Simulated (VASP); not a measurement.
# ZnPt (P4/mmm) in VASP: further runs

The runs below take ZnPt through single point, relaxation of the atoms, with PBEsol.

All numbers are computed with VASP 6.6.1; they aren't measurements. Logs are shortened: lines on timing, memory, paths and dates and some standing lists are left out, and cuts for length are marked.

**1. The cell of the first run**

The structure is tetragonal, space group P4/mmm (No. 123). The conventional cell has a = 2.864 Å, b = 2.864 Å, c = 3.510 Å, α = 90.00°, β = 90.00°, γ = 90.00°. Within 3.6 Å of Zn (site symmetry 4/mmm) lie 8 Pt at 2.68 Å and 6 Zn at 2.86 to 3.51 Å. Within 3.6 Å of Pt (site symmetry 4/mmm) lie 8 Zn at 2.68 Å and 6 Pt at 2.86 to 3.51 Å.

**2. Single point, PBEsol**

INCAR reads:

```
PREC     = Accurate       # precision mode
ENCUT    = 500            # plane-wave cutoff, eV
EDIFF    = 1E-6           # SCF threshold, eV
ISMEAR   = 1              # smearing method
SIGMA    = 0.05           # smearing width, eV
LREAL    = False          # projectors in reciprocal space
LASPH    = True           # aspherical terms in the spheres
NELM     = 120            # most SCF steps
ALGO     = Normal         # electronic algorithm
ISIF     = 2              # what is computed and relaxed
LWAVE    = False          # write WAVECAR
LCHARG   = False          # write CHGCAR
GGA      = PS             # functional
NBANDS   = 18             # bands
GGA_COMPAT= False
```

KPOINTS reads:

```
Automatic mesh
0
Gamma
  6 6 5
```

POSCAR reads:

```
ZnPt
1.0
    2.8640000000      0.0000000000      0.0000000000
    0.0000000000      2.8640000000      0.0000000000
    0.0000000000      0.0000000000      3.5100000000
Zn Pt
1 1
Direct
    0.5000000000      0.5000000000      0.5000000000
    0.0000000000      0.0000000000      0.0000000000
```

Potentials or basis: VASP PAW PBE potentials, release 64 (Zn, Pt).

Launch:

```bash
$ cat potpaw_PBE.64/Zn/POTCAR potpaw_PBE.64/Pt/POTCAR > POTCAR
$ mpirun -np 1 vasp_std > vasp.out
```

OUTCAR:

```text
PREC = Accurate
   ENCUT = 500
   EDIFF = 1E-6
   ISMEAR = 1
   LREAL = False
   LASPH = True
   NELM = 120
   ISIF = 2
   GGA = PS

 ion  position               nearest neighbor table
   1  0.500  0.500  0.500-   2 2.68   2 2.68   2 2.68   2 2.68   2 2.68   2 2.68   2 2.68   2 2.68

   2  0.000  0.000  0.000-   1 2.68   1 2.68   1 2.68   1 2.68   1 2.68   1 2.68   1 2.68   1 2.68

  LATTYP: Found a simple tetragonal cell.
 ALAT       =     2.8640000000
 C/A-ratio  =     1.2255586592

  Lattice vectors:

 A1 = (   2.8640000000,   0.0000000000,   0.0000000000)
 A2 = (   0.0000000000,   2.8640000000,   0.0000000000)
 A3 = (   0.0000000000,   0.0000000000,   3.5100000000)

Analysis of symmetry for initial positions (statically):
=====================================================================
 Subroutine PRICEL returns:
 Original cell was already a primitive cell.

 Routine SETGRP: Setting up the symmetry group for a
 simple tetragonal supercell.

 Subroutine GETGRP returns: Found 16 space group operations
 (whereof 16 operations were pure point group operations)
 out of a pool of 16 trial point group operations.

The static configuration has the point symmetry D_4h.

Analysis of symmetry for dynamics (positions and initial velocities):
=====================================================================
 Subroutine PRICEL returns:
 Original cell was already a primitive cell.

 Routine SETGRP: Setting up the symmetry group for a
 simple tetragonal supercell.

 Subroutine GETGRP returns: Found 16 space group operations
 (whereof 16 operations were pure point group operations)
 out of a pool of 16 trial point group operations.

The dynamic configuration has the point symmetry D_4h.

 Subroutine INISYM returns: Found 16 space group operations
 (whereof 16 operations are pure point group operations),
 and found     1 'primitive' translations

----------------------------------------------------------------------------------------

                                     Primitive cell

  volume of cell :      28.7908

  direct lattice vectors                    reciprocal lattice vectors
     2.864000000  0.000000000  0.000000000     0.349162011  0.000000000  0.000000000
     0.000000000  2.864000000  0.000000000     0.000000000  0.349162011  0.000000000
     0.000000000  0.000000000  3.510000000     0.000000000  0.000000000  0.284900285

  length of vectors
     2.864000000  2.864000000  3.510000000     0.349162011  0.349162011  0.284900285

  position of ions in fractional coordinates (direct lattice)
     0.500000000  0.500000000  0.500000000
     0.000000000  0.000000000  0.000000000

  ion indices of the primitive-cell ions
   primitive index   ion index
                 1           1
                 2           2

----------------------------------------------------------------------------------------

 KPOINTS: Automatic mesh

Automatic generation of k-mesh.
 Grid dimensions read from file:
 generate k-points for:    6    6    5

 Generating k-lattice:

  Cartesian coordinates                     Fractional coordinates (reciprocal lattice)
     0.058193669  0.000000000  0.000000000     0.166666667  0.000000000  0.000000000
     0.000000000  0.058193669  0.000000000     0.000000000  0.166666667  0.000000000
     0.000000000  0.000000000  0.056980057     0.000000000  0.000000000  0.200000000

  Length of vectors
     0.058193669  0.058193669  0.056980057

  Shift w.r.t. Gamma in fractional coordinates (k-lattice)
     0.000000000  0.000000000  0.000000000

 Subroutine IBZKPT returns following result:
 ===========================================

 Found     30 irreducible k-points:

 Following reciprocal coordinates:
            Coordinates               Weight
  0.000000  0.000000  0.000000      1.000000
  0.166667  0.000000  0.000000      4.000000
  0.333333  0.000000  0.000000      4.000000
  0.500000  0.000000  0.000000      2.000000
  0.166667  0.166667  0.000000      4.000000
  0.333333  0.166667  0.000000      8.000000
[... 16 lines left out ...]
  0.333333  0.000000  0.400000      8.000000
  0.500000  0.000000  0.400000      4.000000
 [... further k-points ...]
   k-points           NKPTS =     30   k-points in BZ     NKDIM =     30   number of bands    NBANDS=     18
   number of dos      NEDOS =    301   number of ions     NIONS =      2
   total plane-waves  NPLWV =  16128
   dimension x,y,z NGX =    24 NGY =   24 NGZ =   28
   dimension x,y,z NGXF=    48 NGYF=   48 NGZF=   56
   ions per type =               1   1
   NGX,Y,Z   is equivalent  to a cutoff of  13.93, 13.93, 13.26 a.u.
   NGXF,Y,Z  is equivalent  to a cutoff of  27.86, 27.86, 26.52 a.u.
 SYSTEM =  unknown system
   PREC   = accura    normal or accurate (medium, high low for compatibility)
   ISTART =      0    job   : 0-new  1-cont  2-samecut
   ICHARG =      2    charge: 1-file 2-atom 10-const
   ISPIN  =      1    spin polarized calculation?
   LNONCOLLINEAR =      F non collinear calculations
   LSORBIT =      F    spin-orbit coupling
   LASPH  =      T    aspherical Exc in radial PAW
   ENCUT  =  500.0 eV  36.75 Ry    6.06 a.u.   5.22  5.22  6.40*2*pi/ulx,y,z
   NELM   =    120;   NELMIN=  2; NELMDL= -5     # of ELM steps
   EDIFF  = 0.1E-05   stopping-criterion for ELM
   LREAL  =      F    real-space projection
   EDIFFG = 0.1E-04   stopping-criterion for IOM
   NSW    =      0    number of steps for IOM
   IBRION =     -1    ionic relax: 0-MD 1-quasi-New 2-CG
   NFREE  =      0    steps in history (QN), initial steepest desc. (CG)
   ISIF   =      2    stress and relaxation
   ISYM   =      2    0-nonsym 1-usesym 2-fastsym
   POTIM  = 0.5000    time-step for ionic-motion
   TEBEG  =    0.0;   TEEND  =   0.0 temperature during run
   PSTRESS=    0.0 pullay stress
   NELECT =      22.0000    total number of electrons
   NUPDOWN=      -1.0000    fix difference up-down
   EMIN   =  10.00;   EMAX   =-10.00  energy-range for DOS
   EFERMI =   0.00;   METHOD = LEGACY
   ISMEAR =     1;   SIGMA  =   0.05  broadening in eV -4-tet -1-fermi 0-gaus
   EFERMI_NEDOS =   21; number of points for ismear=-14 and -15
   IALGO  =     38    algorithm
   IMIX   =      4    mixing-type and parameters
     AMIX     =   0.40;   BMIX     =  1.00
     AMIX_MAG =   1.60;   BMIX_MAG =  1.00
  volume/ion in A,a.u.               =      14.40        97.14
  Fermi-wavevector in a.u.,A,eV,Ry     =   1.496688  2.828331 30.478080  2.240076
  Thomas-Fermi vector in A             =   2.608673
   LORBIT       =      0    0 simple, 1 ext, 2 COOP (PROOUT), +10 PAW based schemes
   GGA     = PS    functional components
   LHFCALC =     F    Hartree Fock is set to
   AEXX    =    0.0000 exact exchange contribution
   IVDW    =     0    specifies the selected vdW correction
   LEPSILON=     F    determine dielectric tensor
   LRPA    =     F    only Hartree local field effects (RPA)
 non-spin polarized calculation
 Methfessel and Paxton  Order N= 1 SIGMA  =   0.05
  energy-cutoff  :      500.00
  volume of cell :       28.79
 maximum number of plane-waves:       752
 NGX is ok and might be reduce to    24
   NGX = 11   NGY = 11   NGZ = 13

 number of electron      22.0000007 magnetization

 Free energy of the ion-electron system (eV)
  ---------------------------------------------------
  ext. energy  EPLUGINS =         0.00000000
  ---------------------------------------------------
  free energy    TOTEN  =        -9.67243745 eV

  energy without entropy =       -9.67207292  energy(sigma->0) =       -9.67231594

 E-fermi :   7.3383     XC(G=0): -12.9713

 val. band max:        7.3374658838   @ k =   0.5000   0.5000   0.0000
 cond. band min:       7.3422414276   @ k =   0.5000   0.5000   0.2000
 fundamental gap:      0.0047755437
 Fermi energy:         7.3383001948

 k-point     1 :       0.0000    0.0000    0.0000
  band No.  band energies     occupation
      1      -3.1924      2.00000
      2      -0.4598      2.00000
      3      -0.4060      2.00000
      4       0.3487      2.00000
      5       0.3487      2.00000
      6       0.5842      2.00000
[... 10 lines left out ...]
     17      22.7319      0.00000
     18      24.6357      0.00000

 k-point     2 :       0.1667    0.0000    0.0000
  band No.  band energies     occupation
      1      -2.5920      2.00000
      2      -0.3221      2.00000
      3      -0.2289      2.00000
      4       0.2971      2.00000
      5       0.3948      2.00000
      6       0.5336      2.00000
[... 10 lines left out ...]
     17      24.5994      0.00000
     18      26.2558      0.00000

 k-point     3 :       0.3333    0.0000    0.0000
  band No.  band energies     occupation
      1      -1.0170      2.00000
      2      -0.0779      2.00000
      3       0.1654      2.00000
      4       0.2028      2.00000
      5       0.4356      2.00000
      6       0.4892      2.00000
[... 10 lines left out ...]
     17      21.7001      0.00000
     18      24.0286      0.00000

 k-point     4 :       0.5000    0.0000    0.0000
  band No.  band energies     occupation
      1      -0.0622      2.00000
      2       0.1609      2.00000
      3       0.2072      2.00000
      4       0.3882      2.00000
      5       0.5376      2.00000
      6       0.6455      2.00000
[... 10 lines left out ...]
     17      21.8143      0.00000
     18      22.5012      0.00000

 k-point     5 :       0.1667    0.1667    0.0000
  band No.  band energies     occupation
      1      -2.0230      2.00000
      2      -0.1702      2.00000
      3      -0.1161      2.00000
      4       0.2047      2.00000
      5       0.4056      2.00000
      6       0.4892      2.00000
[... 10 lines left out ...]
     17      24.9744      0.00000
     18      25.3590      0.00000

 k-point     6 :       0.3333    0.1667    0.0000
  band No.  band energies     occupation
      1      -0.6833      2.00000
      2       0.0075      2.00000
      3       0.0874      2.00000
      4       0.1546      2.00000
      5       0.3381      2.00000
      6       0.6363      2.00000
[... 10 lines left out ...]
     17      21.6164      0.00000
     18      22.6599      0.00000

 k-point     7 :       0.5000    0.1667    0.0000
  band No.  band energies     occupation
      1      -0.0714      2.00000
      2       0.0540      2.00000
      3       0.0638      2.00000
      4       0.1822      2.00000
      5       0.2645      2.00000
      6       1.6857      2.00000
[... 10 lines left out ...]
     17      18.0614      0.00000
     18      21.8253      0.00000

 k-point     8 :       0.3333    0.3333    0.0000
  band No.  band energies     occupation
      1      -0.4656      2.00000
      2      -0.1536      2.00000
      3      -0.1151      2.00000
      4       0.0479      2.00000
      5       0.5080      2.00000
      6       1.5391      2.00000
[... 10 lines left out ...]
     17      20.9503      0.00000
     18      21.2386      0.00000
[... 229 lines left out ...]
     17      19.2572      0.00000
     18      22.1501      0.00000

 k-point    20 :       0.5000    0.5000    0.2000
  band No.  band energies     occupation
      1      -0.4296      2.00000
      2      -0.1935      2.00000
      3      -0.1935      2.00000
      4      -0.1783      2.00000
      5       0.8627      2.00000
      6       2.0367      2.00000
[... 10 lines left out ...]
     17      17.7499      0.00000
     18      18.7418      0.00000

 k-point    21 :       0.0000    0.0000    0.4000
  band No.  band energies     occupation
      1      -1.0921      2.00000
      2      -0.1595      2.00000
      3      -0.1253      2.00000
      4       0.4482      2.00000
      5       0.4482      2.00000
      6       0.6262      2.00000
[... 10 lines left out ...]
     17      22.9119      0.00000
     18      22.9119      0.00000

 k-point    22 :       0.1667    0.0000    0.4000
  band No.  band energies     occupation
      1      -0.7786      2.00000
      2      -0.1689      2.00000
      3       0.0648      2.00000
      4       0.4040      2.00000
      5       0.5263      2.00000
      6       0.5842      2.00000
[... 10 lines left out ...]
     17      23.5572      0.00000
     18      24.5190      0.00000

 k-point    23 :       0.3333    0.0000    0.4000
  band No.  band energies     occupation
      1      -0.6119      2.00000
      2      -0.3550      2.00000
      3       0.2899      2.00000
      4       0.3620      2.00000
      5       0.4523      2.00000
      6       1.2126      2.00000
[... 10 lines left out ...]
     17      23.7462      0.00000
     18      25.3244      0.00000

 k-point    24 :       0.5000    0.0000    0.4000
  band No.  band energies     occupation
      1      -0.5931      2.00000
      2      -0.5284      2.00000
      3       0.2180      2.00000
      4       0.2977      2.00000
      5       0.5083      2.00000
      6       1.7414      2.00000
[... 10 lines left out ...]
     17      22.8193      0.00000
     18      25.4781      0.00000

 [... further k-points ...]

------------------------ aborting loop because EDIFF is reached ----------------------------------------

  FORCE on cell =-STRESS in cart. coord.  units (eV):
  Direction    XX          YY          ZZ          XY          YZ          ZX
  --------------------------------------------------------------------------------------
  -------------------------------------------------------------------------------------
  Total       -1.2303488     -1.2303488     -0.5248233      0.0000000     -0.0000000      0.0000000
  in kB      -68.4676923    -68.4676923    -29.2058968      0.0000000     -0.0000000      0.0000000
  external PRESSURE =     -55.3804271 kB  Pullay stress =       0.0000000 kB

 VOLUME and BASIS-vectors are now :
 -----------------------------------------------------------------------------
  energy-cutoff  :      500.00
  volume of cell :       28.79
      direct lattice vectors                 reciprocal lattice vectors
     2.864000000  0.000000000  0.000000000     0.349162011  0.000000000  0.000000000
     0.000000000  2.864000000  0.000000000     0.000000000  0.349162011  0.000000000
     0.000000000  0.000000000  3.510000000     0.000000000  0.000000000  0.284900285

 POSITION                                       TOTAL-FORCE (eV/Angst)
 -----------------------------------------------------------------------------------
      1.43200      1.43200      1.75500         0.000000      0.000000      0.000000
      0.00000      0.00000      0.00000         0.000000      0.000000      0.000000
 -----------------------------------------------------------------------------------
    total drift:                                0.000000      0.000000     -0.000000

  FREE ENERGIE OF THE ION-ELECTRON SYSTEM (eV)
  ---------------------------------------------------
  free  energy   TOTEN  =        -9.6724374541 eV

  energy  without entropy=       -9.6720729231  energy(sigma->0) =       -9.67231594
```

It took 12 s on 1 thread of Intel Xeon 8481C, shared host; peak memory 0.15 GiB.

Results:

- Free energy: -9.6724 eV
- Pressure: -5.5 GPa
- Band gap on the k mesh: zero (bands 11 and 12 overlap by 4.02 eV)

Caveat: the k points lie up to 0.37 Å⁻¹ apart, too coarse for converged energies and pressures of a metal; the PAW data sets were made with another functional, which shifts forces and pressure a little; spin-orbit coupling is left out, which moves the levels of the heavy elements.

**3. Relaxation of the atoms, PBEsol**

INCAR reads:

```
SYSTEM = ZnPt
PREC = Accurate
ENCUT = 450
EDIFF = 1E-7
ISMEAR = 1
SIGMA = 0.05
LREAL = .False.
LASPH = .True.
NELM = 120
ALGO = Normal
ISIF = 2
LWAVE = .False.
LCHARG = .False.
GGA = PS
IBRION = 2
NSW = 80
EDIFFG = -0.05
GGA_COMPAT = .False.
NELMIN = 4
```

KPOINTS reads:

```
Automatic mesh
0
Gamma
  6 6 5
  0 0 0
```

POSCAR is that of step 2.

Potentials or basis: VASP PAW PBE potentials, release 64 (Zn, Pt).

Launch:

```bash
$ cat potpaw_PBE.64/Zn/POTCAR potpaw_PBE.64/Pt/POTCAR > POTCAR
$ mpirun -np 1 vasp_std > vasp.out
```

It took 9.4 s on 1 thread of Intel Xeon 8481C, shared host; peak memory 0.14 GiB.

It converged, with:

| Property | Result |
| --- | --- |
| Free energy | -9.6719 eV |
| Pressure after relaxing | -5.5 GPa |
| Band gap on the k mesh | zero (bands 11 and 12 overlap by 4.02 eV) |

Stress tensor (GPa, compression positive):
```
-6.84  0.00  0.00
 0.00 -6.84  0.00
 0.00  0.00 -2.93
```

Final structure:
```
CELL_PARAMETERS angstrom
2.86400 0.00000 0.00000
0.00000 2.86400 0.00000
0.00000 0.00000 3.51000
ATOMIC_POSITIONS crystal
Zn 0.50000 0.50000 0.50000
Pt 0.00000 0.00000 0.00000
```

Levels at points of the mesh, in eV from the Fermi level:
| k point | band 7 | band 8 | band 9 | band 10 | band 11 | band 12 | band 13 | band 14 | band 15 |
| --- | --- | --- | --- | --- | --- | --- | --- | --- | --- |
| (0.00, 0.00, 0.00) | -4.74 | -4.07 | -1.63 | -1.63 | -1.10 | 2.29 | 8.24 | 8.24 | 8.74 |
| (0.50, 0.00, 0.00) | -4.37 | -4.37 | -4.26 | -2.79 | -1.72 | 0.99 | 8.95 | 9.59 | 11.27 |
| (0.50, 0.50, 0.00) | -2.68 | -2.67 | -2.67 | -0.54 | -0.54 | 0.00 | 4.91 | 5.42 | 8.95 |

Caveat: the k points lie up to 0.37 Å⁻¹ apart, too coarse for converged energies and pressures of a metal; the PAW data sets were made with another functional, which shifts forces and pressure a little; spin-orbit coupling is left out, which moves the levels of the heavy elements.
